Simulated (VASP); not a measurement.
# GdCu (Pm-3m) in VASP: electric field gradients with r2SCAN

Aim: the electric field gradients of GdCu with r2SCAN.

Program: VASP 6.6.1. These are calculated values, not measurements. Logs are shortened: lines on timing, memory, paths and dates and some standing lists are left out, and cuts for length are marked.

**1. The crystal as given**

The structure is cubic, space group Pm-3m (No. 221). Conventional cell: a = 3.502 Å, b = 3.502 Å, c = 3.502 Å, α = 90.00°, β = 90.00°, γ = 90.00°. Gd (site symmetry m-3m) is surrounded by 8 Cu at 3.03 Å. Cu (site symmetry m-3m) is surrounded by 8 Gd at 3.03 Å.

**2. Electric field gradients, r2SCAN, collinear spin, ferromagnetic start**

The input, INCAR:

```
PREC = Accurate
ENCUT = 520
EDIFF = 1E-7
ISMEAR = -1
SIGMA = 0.05
LREAL = False
LASPH = True
NELM = 100
ALGO = Normal
ISIF = 2
LWAVE = False
LCHARG = False
ISPIN = 2
MAGMOM = 7 0
LORBIT = 11
LMAXMIX = 6
METAGGA = R2SCAN
LMIXTAU = True
LEFG = True
```

The input, KPOINTS:

```
Automatic mesh
0
Gamma
  9 9 9
```

The input, POSCAR:

```
GdCu
1.0
    3.5020000000      0.0000000000      0.0000000000
    0.0000000000      3.5020000000      0.0000000000
    0.0000000000      0.0000000000      3.5020000000
Gd Cu
1 1
Direct
    0.5000000000      0.5000000000      0.5000000000
    0.0000000000      0.0000000000      0.0000000000
```

Potentials or basis: VASP PAW PBE potentials, release 64 (Gd, Cu).

The run is started by

```
$ cat potpaw_PBE.64/Gd/POTCAR potpaw_PBE.64/Cu/POTCAR > POTCAR
$ mpirun -np 1 vasp_std > vasp.out
```

OUTCAR:

```text
PREC = Accurate
   ENCUT = 520
   EDIFF = 1E-7
   ISMEAR = -1
   LREAL = False
   LASPH = True
   NELM = 100
   ISIF = 2
   ISPIN = 2
   LORBIT = 11
   METAGGA = R2SCAN

 ion  position               nearest neighbor table
   1  0.500  0.500  0.500-   2 3.03   2 3.03   2 3.03   2 3.03   2 3.03   2 3.03   2 3.03   2 3.03

   2  0.000  0.000  0.000-   1 3.03   1 3.03   1 3.03   1 3.03   1 3.03   1 3.03   1 3.03   1 3.03

  LATTYP: Found a simple cubic cell.
 ALAT       =     3.5020000000

  Lattice vectors:

 A1 = (   3.5020000000,   0.0000000000,   0.0000000000)
 A2 = (   0.0000000000,   3.5020000000,   0.0000000000)
 A3 = (   0.0000000000,   0.0000000000,   3.5020000000)

Analysis of symmetry for initial positions (statically):
=====================================================================
 Subroutine PRICEL returns:
 Original cell was already a primitive cell.

 Routine SETGRP: Setting up the symmetry group for a
 simple cubic supercell.

 Subroutine GETGRP returns: Found 48 space group operations
 (whereof 48 operations were pure point group operations)
 out of a pool of 48 trial point group operations.

The static configuration has the point symmetry O_h .

Analysis of symmetry for dynamics (positions and initial velocities):
=====================================================================
 Subroutine PRICEL returns:
 Original cell was already a primitive cell.

 Routine SETGRP: Setting up the symmetry group for a
 simple cubic supercell.

 Subroutine GETGRP returns: Found 48 space group operations
 (whereof 48 operations were pure point group operations)
 out of a pool of 48 trial point group operations.

The dynamic configuration has the point symmetry O_h .

Analysis of structural, dynamic, and magnetic symmetry:
=====================================================================
 Subroutine PRICEL returns:
 Original cell was already a primitive cell.

 Routine SETGRP: Setting up the symmetry group for a
 simple cubic supercell.

 Subroutine GETGRP returns: Found 48 space group operations
 (whereof 48 operations were pure point group operations)
 out of a pool of 48 trial point group operations.

The overall configuration has the point symmetry O_h .

 Subroutine INISYM returns: Found 48 space group operations
 (whereof 48 operations are pure point group operations),
 and found     1 'primitive' translations

----------------------------------------------------------------------------------------

                                     Primitive cell

  volume of cell :      42.9485

  direct lattice vectors                    reciprocal lattice vectors
     3.502000000  0.000000000  0.000000000     0.285551114  0.000000000  0.000000000
     0.000000000  3.502000000  0.000000000     0.000000000  0.285551114  0.000000000
     0.000000000  0.000000000  3.502000000     0.000000000  0.000000000  0.285551114

  length of vectors
     3.502000000  3.502000000  3.502000000     0.285551114  0.285551114  0.285551114

  position of ions in fractional coordinates (direct lattice)
     0.500000000  0.500000000  0.500000000
     0.000000000  0.000000000  0.000000000

  ion indices of the primitive-cell ions
   primitive index   ion index
                 1           1
                 2           2

----------------------------------------------------------------------------------------

 KPOINTS: Automatic mesh

Automatic generation of k-mesh.
 Grid dimensions read from file:
 generate k-points for:    9    9    9

 Generating k-lattice:

  Cartesian coordinates                     Fractional coordinates (reciprocal lattice)
[... 62 lines left out ...]
   EDIFFG = 0.1E-05   stopping-criterion for IOM
   NSW    =      0    number of steps for IOM
   IBRION =     -1    ionic relax: 0-MD 1-quasi-New 2-CG
   NFREE  =      0    steps in history (QN), initial steepest desc. (CG)
   ISIF   =      2    stress and relaxation
   ISYM   =      2    0-nonsym 1-usesym 2-fastsym
   POTIM  = 0.5000    time-step for ionic-motion
   TEBEG  =    0.0;   TEEND  =   0.0 temperature during run
   PSTRESS=    0.0 pullay stress
   NELECT =      29.0000    total number of electrons
   NUPDOWN=      -1.0000    fix difference up-down
   EMIN   =  10.00;   EMAX   =-10.00  energy-range for DOS
   EFERMI =   0.00;   METHOD = LEGACY
   ISMEAR =    -1;   SIGMA  =   0.05  broadening in eV -4-tet -1-fermi 0-gaus
   EFERMI_NEDOS =   21; number of points for ismear=-14 and -15
   IALGO  =     38    algorithm
   IMIX   =      4    mixing-type and parameters
     AMIX     =   0.40;   BMIX     =  1.00
     AMIX_MAG =   1.60;   BMIX_MAG =  1.00
  volume/ion in A,a.u.               =      21.47       144.92
  Fermi-wavevector in a.u.,A,eV,Ry     =   1.436232  2.714085 28.065597  2.062763
  Thomas-Fermi vector in A             =   2.555443
   LORBIT       =     11    0 simple, 1 ext, 2 COOP (PROOUT), +10 PAW based schemes
   METAGGA = R2SCAN    functional components
   LHFCALC =     F    Hartree Fock is set to
   AEXX    =    0.0000 exact exchange contribution
   IVDW    =     0    specifies the selected vdW correction
   LEPSILON=     F    determine dielectric tensor
   LRPA    =     F    only Hartree local field effects (RPA)
 spin polarized calculation
  energy-cutoff  :      520.00
  volume of cell :       42.95
 maximum number of plane-waves:      1189
 NGX is ok and might be reduce to    28
   NGX = 13   NGY = 13   NGZ = 13

 number of electron      29.0000012 magnetization       7.1817395

 Free energy of the ion-electron system (eV)
  ---------------------------------------------------
  ext. energy  EPLUGINS =         0.00000000
  ---------------------------------------------------
  free energy    TOTEN  =       -52.21031711 eV

  energy without entropy =      -52.19919937  energy(sigma->0) =      -52.20475824

 E-fermi :   4.4754     XC(G=0): -11.7713

 val. band max:        4.4711247593   @ k =   0.4444   0.2222   0.2222
 cond. band min:       4.4966629988   @ k =   0.4444   0.4444   0.0000
 fundamental gap:      0.0255382396
 Fermi energy:         4.4754114501

 spin component 1

 k-point     1 :       0.0000    0.0000    0.0000
  band No.  band energies     occupation
      1     -42.6913      1.00000
      2     -19.1480      1.00000
      3     -19.1480      1.00000
      4     -19.1480      1.00000
      5      -2.4253      1.00000
      6      -1.1369      1.00000
[... 589 lines left out ...]
     21       7.7146      0.00000
     22       8.0074      0.00000

 [... further k-points ...]

 spin component 2

 k-point     1 :       0.0000    0.0000    0.0000
  band No.  band energies     occupation
      1     -38.9288      1.00000
      2     -16.5250      1.00000
      3     -16.5250      1.00000
      4     -16.5250      1.00000
      5      -1.9997      1.00000
      6       0.7855      1.00000
[... 589 lines left out ...]
     21       8.7523      0.00000
     22       9.1635      0.00000

 [... further k-points ...]

------------------------ aborting loop because EDIFF is reached ----------------------------------------

  FORCE on cell =-STRESS in cart. coord.  units (eV):
  Direction    XX          YY          ZZ          XY          YZ          ZX
  --------------------------------------------------------------------------------------
  -------------------------------------------------------------------------------------
  Total       -0.2177402     -0.2177402     -0.2177402      0.0000000      0.0000000      0.0000000
  in kB       -8.1227059     -8.1227059     -8.1227059      0.0000000      0.0000000      0.0000000
  external PRESSURE =      -8.1227059 kB  Pullay stress =       0.0000000 kB

 VOLUME and BASIS-vectors are now :
 -----------------------------------------------------------------------------
  energy-cutoff  :      520.00
  volume of cell :       42.95
      direct lattice vectors                 reciprocal lattice vectors
     3.502000000  0.000000000  0.000000000     0.285551114  0.000000000  0.000000000
     0.000000000  3.502000000  0.000000000     0.000000000  0.285551114  0.000000000
     0.000000000  0.000000000  3.502000000     0.000000000  0.000000000  0.285551114

 POSITION                                       TOTAL-FORCE (eV/Angst)
 -----------------------------------------------------------------------------------
      1.75100      1.75100      1.75100         0.000000      0.000000      0.000000
      0.00000      0.00000      0.00000         0.000000      0.000000      0.000000
 -----------------------------------------------------------------------------------
    total drift:                                0.000000      0.000000      0.000000

  FREE ENERGIE OF THE ION-ELECTRON SYSTEM (eV)
  ---------------------------------------------------
  free  energy   TOTEN  =       -52.2103171093 eV

  energy  without entropy=      -52.1991993730  energy(sigma->0) =      -52.20475824

 Electric field gradients (V/A^2)
---------------------------------------------------------------------
 ion       V_xx      V_yy      V_zz      V_xy      V_xz      V_yz
---------------------------------------------------------------------
   1      -0.000     0.000    -0.000     0.000    -0.000     0.000
   2       0.000     0.000     0.000     0.000    -0.000    -0.000
---------------------------------------------------------------------

 Electric field gradients after diagonalization (V/A^2)
 (convention: |V_zz| > |V_xx| > |V_yy|)
----------------------------------------------------------------------
 ion       V_xx      V_yy      V_zz     asymmetry (V_yy - V_xx)/ V_zz
----------------------------------------------------------------------
   1      -0.000    -0.000     0.000       0.371
   2       0.000     0.000     0.000      -0.113
----------------------------------------------------------------------

           NMR quadrupolar parameters

 Cq : quadrupolar parameter    Cq=e*Q*V_zz/h
 eta: asymmetry parameters     (V_yy - V_xx)/ V_zz
 Q  : nuclear electric quadrupole moment in mb (millibarn)
----------------------------------------------------------------------
 ion       Cq(MHz)       eta       Q (mb)
----------------------------------------------------------------------
   1       0.000       0.371       1.000
   2       0.000      -0.113       1.000
----------------------------------------------------------------------

 total charge

# of ion       s       p       d       f       tot
--------------------------------------------------
    1        2.068   5.625   0.537   6.964  15.193
    2        0.554   0.305   9.133   0.000   9.992
--------------------------------------------------
tot          2.622   5.930   9.670   6.964  25.185

 magnetization (x)

# of ion       s       p       d       f       tot
--------------------------------------------------
    1       -0.000  -0.125   0.099   6.863   6.837
    2       -0.021   0.009  -0.015   0.000  -0.028
--------------------------------------------------
tot         -0.021  -0.116   0.083   6.863   6.809
```

It took 2.6 min on 1 thread of Intel Xeon 6975P-C (Granite Rapids), shared host; peak memory 0.24 GiB.

What came out:

```yaml
Free_energy: -52.2103 eV
Pressure: -0.8 GPa
Band_gap_on_the_k_mesh: none (metal or under the smearing width)
Net_moment: 7.18 μB per cell
Site_moments: Gd +6.84; Cu -0.03 μB
Valence_electrons_inside_the_program's_atomic_spheres: Gd 15.19; Cu 9.99
```

Levels at points of the mesh, in eV from the Fermi level:
Spin up:
| k point | band 15 | band 16 | band 17 | band 18 | band 19 | band 20 | band 21 | band 22 |
| --- | --- | --- | --- | --- | --- | --- | --- | --- |
| (0.00, 0.00, 0.00) | -2.98 | -2.98 | -2.98 | 0.17 | 0.17 | 4.80 | 4.80 | 4.80 |
Spin down:
| k point | band 8 | band 9 | band 10 | band 11 | band 12 | band 13 | band 14 | band 15 |
| --- | --- | --- | --- | --- | --- | --- | --- | --- |
| (0.00, 0.00, 0.00) | -3.00 | -3.00 | -3.00 | 1.03 | 1.03 | 1.45 | 1.45 | 1.45 |

Electric field gradients, principal values (V/Å²):
| atom | Vxx | Vyy | Vzz |
| --- | --- | --- | --- |
| 1 Gd | 0.000 | 0.000 | 0.000 |
| 2 Cu | 0.000 | 0.000 | 0.000 |

Caveat: the PAW data sets were made with another functional, which shifts forces and pressure a little; spin-orbit coupling is left out, which moves the levels of the heavy elements; without U or exact exchange the f levels are misplaced, which can shift volumes.
